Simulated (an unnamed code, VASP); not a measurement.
# SiO2 (Cristobalite) in two plane-wave programs, part 2 of 2

One calculation is typed for both programs; each brings its own data sets and cutoff. How far apart do they land?

VASP 6.6.1 and the unnamed code.

So far. Step 2 (VASP: single point, LDA): The run ends at a pressure of 1.08 GPa, with forces up to 3.4 eV/Å.

**3. The unnamed code: single point, LDA**

Level of this step: the unnamed code beside VASP: Kohn-Sham DFT, plane waves, LDA (unnamed code).

The unnamed code runs on its default PAW (the set named soft_2) files.

The same cell, functional (in two slightly different forms), mesh and smearing now go to the unnamed code, which takes its cutoff from its data sets.

File input.yaml:

```yaml
crystal:
  lattice:
    - [7.09, 0.0, 0.0]
    - [0.0, 7.22, 0.0]
    - [0.0, 0.0, 7.3]
  atoms:
    - { symbol: Si, position: [0.228, 0.759, 0.266] }
    - { symbol: Si, position: [0.272, 0.241, 0.766] }
    - { symbol: Si, position: [0.772, 0.259, 0.234] }
    - { symbol: Si, position: [0.728, 0.741, 0.734] }
    - { symbol: Si, position: [0.975, 0.027, 0.532] }
    - { symbol: Si, position: [0.525, 0.973, 0.032] }
    - { symbol: Si, position: [0.025, 0.527, 0.968] }
    - { symbol: Si, position: [0.475, 0.473, 0.468] }
    - { symbol: O, position: [0.19, 0.42, 0.871] }
    - { symbol: O, position: [0.31, 0.58, 0.371] }
    - { symbol: O, position: [0.81, 0.92, 0.629] }
    - { symbol: O, position: [0.69, 0.08, 0.129] }
    - { symbol: O, position: [0.604, 0.815, 0.904] }
    - { symbol: O, position: [0.896, 0.185, 0.404] }
    - { symbol: O, position: [0.396, 0.315, 0.596] }
    - { symbol: O, position: [0.104, 0.685, 0.096] }
    - { symbol: O, position: [0.593, 0.385, 0.311] }
    - { symbol: O, position: [0.907, 0.615, 0.811] }
    - { symbol: O, position: [0.407, 0.885, 0.189] }
    - { symbol: O, position: [0.093, 0.115, 0.689] }
    - { symbol: O, position: [0.101, 0.875, 0.402] }
    - { symbol: O, position: [0.399, 0.125, 0.902] }
    - { symbol: O, position: [0.899, 0.375, 0.098] }
    - { symbol: O, position: [0.601, 0.625, 0.598] }
hamiltonian:
  xc: lda
  pseudopotentials: { kind: paw }
kpoints:
  mp_grid: { grid: [3, 3, 3] }
scf:
  occupations: { method: gaussian, width: 0.01 }
  n_extra_bands: 10
output:
  forces: true
  stress: true
  eigenvalues: true
```

On the command line:

```sh
dft run input.yaml --threads 4 --pin off --max-ram 18432MiB --backend cpu --events-out ev --progress --plain --runs-dir out
```

Numbers of over 12 decimals in the logs are rounded to 6 here.

The log of the run:

```text
scf.n_extra_bands = 10 over 64 filled bands (N_el = 128.0): the run solves 74 bands
Engine: dft, aarch64-unknown-linux-gnu
Pseudopotentials: kind: paw
Pseudopotential: Si, paw, valence charge 4, recommended cutoff 420 eV (normal), Si.paw
Pseudopotential: O, paw, valence charge 6, recommended cutoff 420 eV (normal), O.paw
Functional definition: SPW92
  exchange = slater_x
  correlation = pw_c
Crystal: 24 atoms, lattice volume = 373.686 Å³
Basis set: ecut = 420 eV, 7283 PW (Γ)
Bands: 74, of which v1, the nominal top of the filled ones, is band 64 counted from 1 (63 counted from 0)
Symmetry: 4 space group operations
Space group: P212121 (ITA 19), of the structure as read, at distance tolerance 7.2e-5 Å
k-points: 8 of 27 (time reversal used)
Non-local potential: Si, projectors of the file, l = 0: 2, l = 1: 2, l = 2: 2
Non-local potential: O, projectors of the file, l = 0: 2, l = 1: 2, l = 2: 1
PAW form: soft (Blöchl's): semilocal exchange-correlation on the pseudo side does not see the compensation charge
PAW frozen core: Si, regenerated for the run's functional, and the local potential with it (the file was generated under x = pbe(κ = 0.804, μ = 0.219515), c = pbe(β = 0.066725))
PAW frozen core: O, regenerated for the run's functional, and the local potential with it (the file was generated under x = pbe(κ = 0.804, μ = 0.219515), c = pbe(β = 0.066725))
PAW one-centre angular grid: Si, 110 points (default); XC on 64 Gauss nodes
PAW one-centre angular grid: O, 110 points (default); XC on 64 Gauss nodes
Initial density: superposition of atomic densities (neutral atoms: chi_scale 0, normalization atom), corrected by the library's trained network
Initial wavefunctions: pseudopotential atomic-orbital guess
Functional: x = slater, c = lda
SCF iter   1: F=—  HF=-13780.378737 eV  |F-HF|=—  |Δ(HF+E_count)|=         —  Δρ=1.18e-2  dr2=4.63e-1  ethr=1.77e-3  ⟨swp⟩=10.1  Hψ=3349  notcnv=0  defer=5
preconditioner: auto → Resta (q_TF=auto, 2.282 Å⁻¹)  ε∞=3.1  [insulator: Δε(μ)=5.250 eV  Ē_g=15.043 eV  σ=0.010 eV  W_gap=1.00  n_scr=80 (ndim 8)  ℏωp=21.7 eV  f_vac=0.277  D(μ)=0.00/eV (n_scr^D=0)  ε∞_Penn≈3.1]
SCF iter   2: F=—  HF=-13780.240293 eV  |F-HF|=—  |Δ(HF+E_count)|=   1.38e-1  Δρ=3.05e-3  dr2=1.16e-2  ethr=3.62e-4  ⟨swp⟩=2.9  Hψ=1135  notcnv=0  defer=31
SCF iter   3: F=—  HF=-13780.236813 eV  |F-HF|=—  |Δ(HF+E_count)|=   3.48e-3  Δρ=1.38e-3  dr2=3.87e-3  ethr=9.09e-6  ⟨swp⟩=3.9  Hψ=1136  notcnv=0  defer=31
SCF iter   4: F=—  HF=-13780.235444 eV  |F-HF|=—  |Δ(HF+E_count)|=   1.37e-3  Δρ=2.23e-4  dr2=1.77e-4  ethr=3.03e-6  ⟨swp⟩=3.0  Hψ=1121  notcnv=0  defer=31
SCF iter   5: F=—  HF=-13780.235443 eV  |F-HF|=—  |Δ(HF+E_count)|=   1.43e-6  Δρ=9.13e-5  dr2=4.06e-5  ethr=1.38e-7  ⟨swp⟩=2.0  Hψ=977  notcnv=0  defer=31
SCF iter   6: F=—  HF=-13780.235075 eV  |F-HF|=—  |Δ(HF+E_count)|=   3.68e-4  Δρ=2.74e-5  dr2=5.03e-6  ethr=3.17e-8  ⟨swp⟩=3.0  Hψ=1010  notcnv=0  defer=31
SCF iter   7: F=—  HF=-13780.235078 eV  |F-HF|=—  |Δ(HF+E_count)|=   3.08e-6  Δρ=7.63e-6  dr2=2.64e-7  ethr=3.93e-9  ⟨swp⟩=2.8  Hψ=1149  notcnv=0  defer=31
SCF iter   8: F=-13780.235079 eV  HF=-13780.235079 eV  |F-HF|=4.02e-8  |Δ(HF+E_count)|=   1.82e-7  Δρ=5.04e-6  dr2=7.10e-8  ethr=7.81e-11  ⟨swp⟩=15.0  Hψ=3223  notcnv=0
SCF 1 converged in 8 iterations: F = -13780.235079 eV  dr2 = 7.10e-8
  greatest PAW one-centre occupation: 0.859 electrons in one spin orbital (limit 2), on the O atom at site 10 (counted from 0), in its partial waves of l = 0
SCF converged after 8 iterations
Free energy (F): -13780.235079 eV
Harris-Foulkes:  -13780.235079 eV  (|F-HF|=4.02e-8)
Internal energy: -13780.235079 eV  (E = F + TS)
E sigma→0 (E₀):  -13780.235079 eV
Fermi energy:    3.077511 eV
--- Per-component energies (eV) ---
  E_band       = -830.863867
  E_kinetic    = 3205.009368
  E_local      = -9752.246484  (includes V_loc(G=0)·N_el)
  E_nonlocal   = 1004.957065
  E_hartree    = 3613.098888
  E_xc         = -1604.143310
  E_vxc        = -1877.015688  (∫ρ·V_xc dr)
  E_paw        = -6265.969571  (= ΣΔE_a)
  E_vpaw       = -637.809802  (= ΣTr[D̂ρ^β])
  E_aug_tail   = 0.042467  (compensation charges beyond the density's cutoff)
  E_ewald      = -3983.208891
  E_core_change = 2.225390  (= ΣΔE_core)
  E_smearing   = -0.000000  (= −TS)
  E_closure    = -0.000000  (closes the sum)
  Σ components = -13780.235079   (vs F -13780.235079, Δ=0.00e0)
--- Forces (eV/Å), atoms counted from 1 ---
  atom   1  Si     0.88001269     0.26002282    -0.44204175
  atom   2  Si    -0.88001269    -0.26002282    -0.44204175
  atom   3  Si    -0.88001269     0.26002282     0.44204175
  atom   4  Si     0.88001269    -0.26002282     0.44204175
  atom   5  Si     1.18456984    -1.96582697    -2.11637930
  atom   6  Si    -1.18456984     1.96582697    -2.11637930
  atom   7  Si    -1.18456984    -1.96582697     2.11637930
  atom   8  Si     1.18456984     1.96582697     2.11637930
  atom   9  O      0.96543906    -0.94368021    -0.34829865
  atom  10  O     -0.96543906     0.94368021    -0.34829865
  atom  11  O     -0.96543906    -0.94368021     0.34829865
  atom  12  O      0.96543906     0.94368021     0.34829865
  atom  13  O      0.43568661    -0.80586683    -0.71339338
  atom  14  O     -0.43568661     0.80586683    -0.71339338
  atom  15  O     -0.43568661    -0.80586683     0.71339338
  atom  16  O      0.43568661     0.80586683     0.71339338
  atom  17  O      2.45728995    -1.42491799    -1.61891663
  atom  18  O     -2.45728995     1.42491799    -1.61891663
  atom  19  O     -2.45728995    -1.42491799     1.61891663
  atom  20  O      2.45728995     1.42491799     1.61891663
  atom  21  O     -1.16121151     1.65017365     1.35643323
  atom  22  O      1.16121151    -1.65017365     1.35643323
  atom  23  O      1.16121151     1.65017365    -1.35643323
  atom  24  O     -1.16121151    -1.65017365    -1.35643323
  max |Σ_I F_I| component: 6.66e-16 eV/Å
--- Stress (GPa, compression-positive) ---
       -0.082567       0.000000      -0.000000
        0.000000      -1.589973      -0.000000
       -0.000000      -0.000000       0.334586
  P = ⅓ Tr σ = -0.4460 GPa (-4.460 kbar)
--- Band table (eV; the first three rows and the last of 8) ---
  k-point 0: bands = [... 60 lower, -0.0539, 0.2795, 0.3497, 0.3635, 5.7915, 8.6576, 8.6604, 8.7001, ... 6 higher]
  k-point 1: bands = [... 60 lower, 0.0307, 0.1363, 0.2136, 0.2418, 6.3051, 7.5217, 8.8248, 8.9307, ... 6 higher]
  k-point 2: bands = [... 60 lower, -0.0358, 0.1233, 0.1780, 0.2084, 6.3183, 7.5670, 8.8962, 8.9626, ... 6 higher]
  k-point 7: bands = [... 60 lower, 0.1524, 0.2038, 0.2317, 0.3366, 7.1363, 8.0476, 8.1086, 8.2383, ... 6 higher]
```

Run time: 8.2 s. Hardware: 4 threads of Arm Neoverse V1, shared host; peak memory 0.78 GiB.

The run ends at a pressure of -0.45 GPa, with forces up to 3.3 eV/Å.

**4. Differences**

Known differences besides the PAW data sets themselves: the two LDA forms differ slightly; the cutoff is 420 eV in the unnamed code and 520 eV in VASP (PREC = Accurate, projectors in real space); the unnamed code makes its cores anew for this functional, VASP keeps those of its PBE data sets. Total energies have different zeros and are not compared.

Compared:

```
              quantity  unnamed  VASP  difference
        pressure (GPa)   -0.45   1.08       -1.53
gap on the k mesh (eV)   5.428  5.423      +0.005
```

Forces on 10 of the 24 atoms, picked by the larger force of the two programs (eV/Å; atoms numbered as in POSCAR):

```
atom         unnamed x, y, z            VASP x, y, z
 Si5   1.185, -1.966, -2.116   1.229, -2.037, -2.203
 Si6   -1.185, 1.966, -2.116   -1.229, 2.037, -2.203
 Si7   -1.185, -1.966, 2.116   -1.229, -2.037, 2.203
 Si8     1.185, 1.966, 2.116     1.229, 2.037, 2.203
 O17   2.457, -1.425, -1.619   2.511, -1.462, -1.753
 O18   -2.457, 1.425, -1.619   -2.511, 1.462, -1.753
 O19   -2.457, -1.425, 1.619   -2.511, -1.462, 1.753
 O20     2.457, 1.425, 1.619     2.511, 1.462, 1.753
 O22    1.161, -1.650, 1.356    1.247, -1.727, 1.455
 O24  -1.161, -1.650, -1.356  -1.247, -1.727, -1.455
```

The forces differ by 67 meV/Å r.m.s., which is 4.9 % of the r.m.s. force of 1.36 eV/Å (both taken over all components). The unnamed code's pressure holds a Pulay correction of 0.68 GPa; VASP's holds none.

**5. Looking for the cause**

The difference is large enough to ask for its cause, so further runs change the set-up of one program at a time, as the table lists.

```
                                                           run  r.m.s. force difference (% of the r.m.s. force)
                                                      as above                                              4.9
cores kept as stored, as VASP does, whose cores stay as stored                                              3.8
                      unnamed's larger PAW set (cutoff 900 eV)                                              4.6
                   norm-conserving potentials (cutoff 1143 eV)                                              8.4
```

Wall times of the further runs, in the table's order: the unnamed code 8.1 s, the unnamed code 31 s and the unnamed code 40 s, on 4 threads of Arm Neoverse V1, shared host.

**6. Outcome**

| Property | Result |
| --- | --- |
| r.m.s. force difference (single point, LDA) | 4.9 % of the r.m.s. force |
| difference in pressure (single point, LDA) | -1.5 GPa |

What this shows: The r.m.s. force difference is 4.9 % of the r.m.s. force (single point, LDA), beyond the 3 % picked in this series as the mark of a large difference. Also far apart in the single point, LDA pair: the difference in pressure, -1.5 GPa. For single point, LDA: no further run halves the r.m.s. force difference; only the unnamed code's side was varied. Differences of this kind measure data sets and numerical settings, not the functional's error against experiment.

[Lines on the potential files, build, host, timing and source positions are cut from VASP's logs without a mark.]

[Logs are printed without paths, hosts, clocks, repeated set-up lines and the standing remarks that a program may print on its own settings, such as how far it seeks lower states.]

[Hosts, paths, dates, database ids (printed as entryN), source tags and the programs' standing remarks are cut or masked in the printed files.]
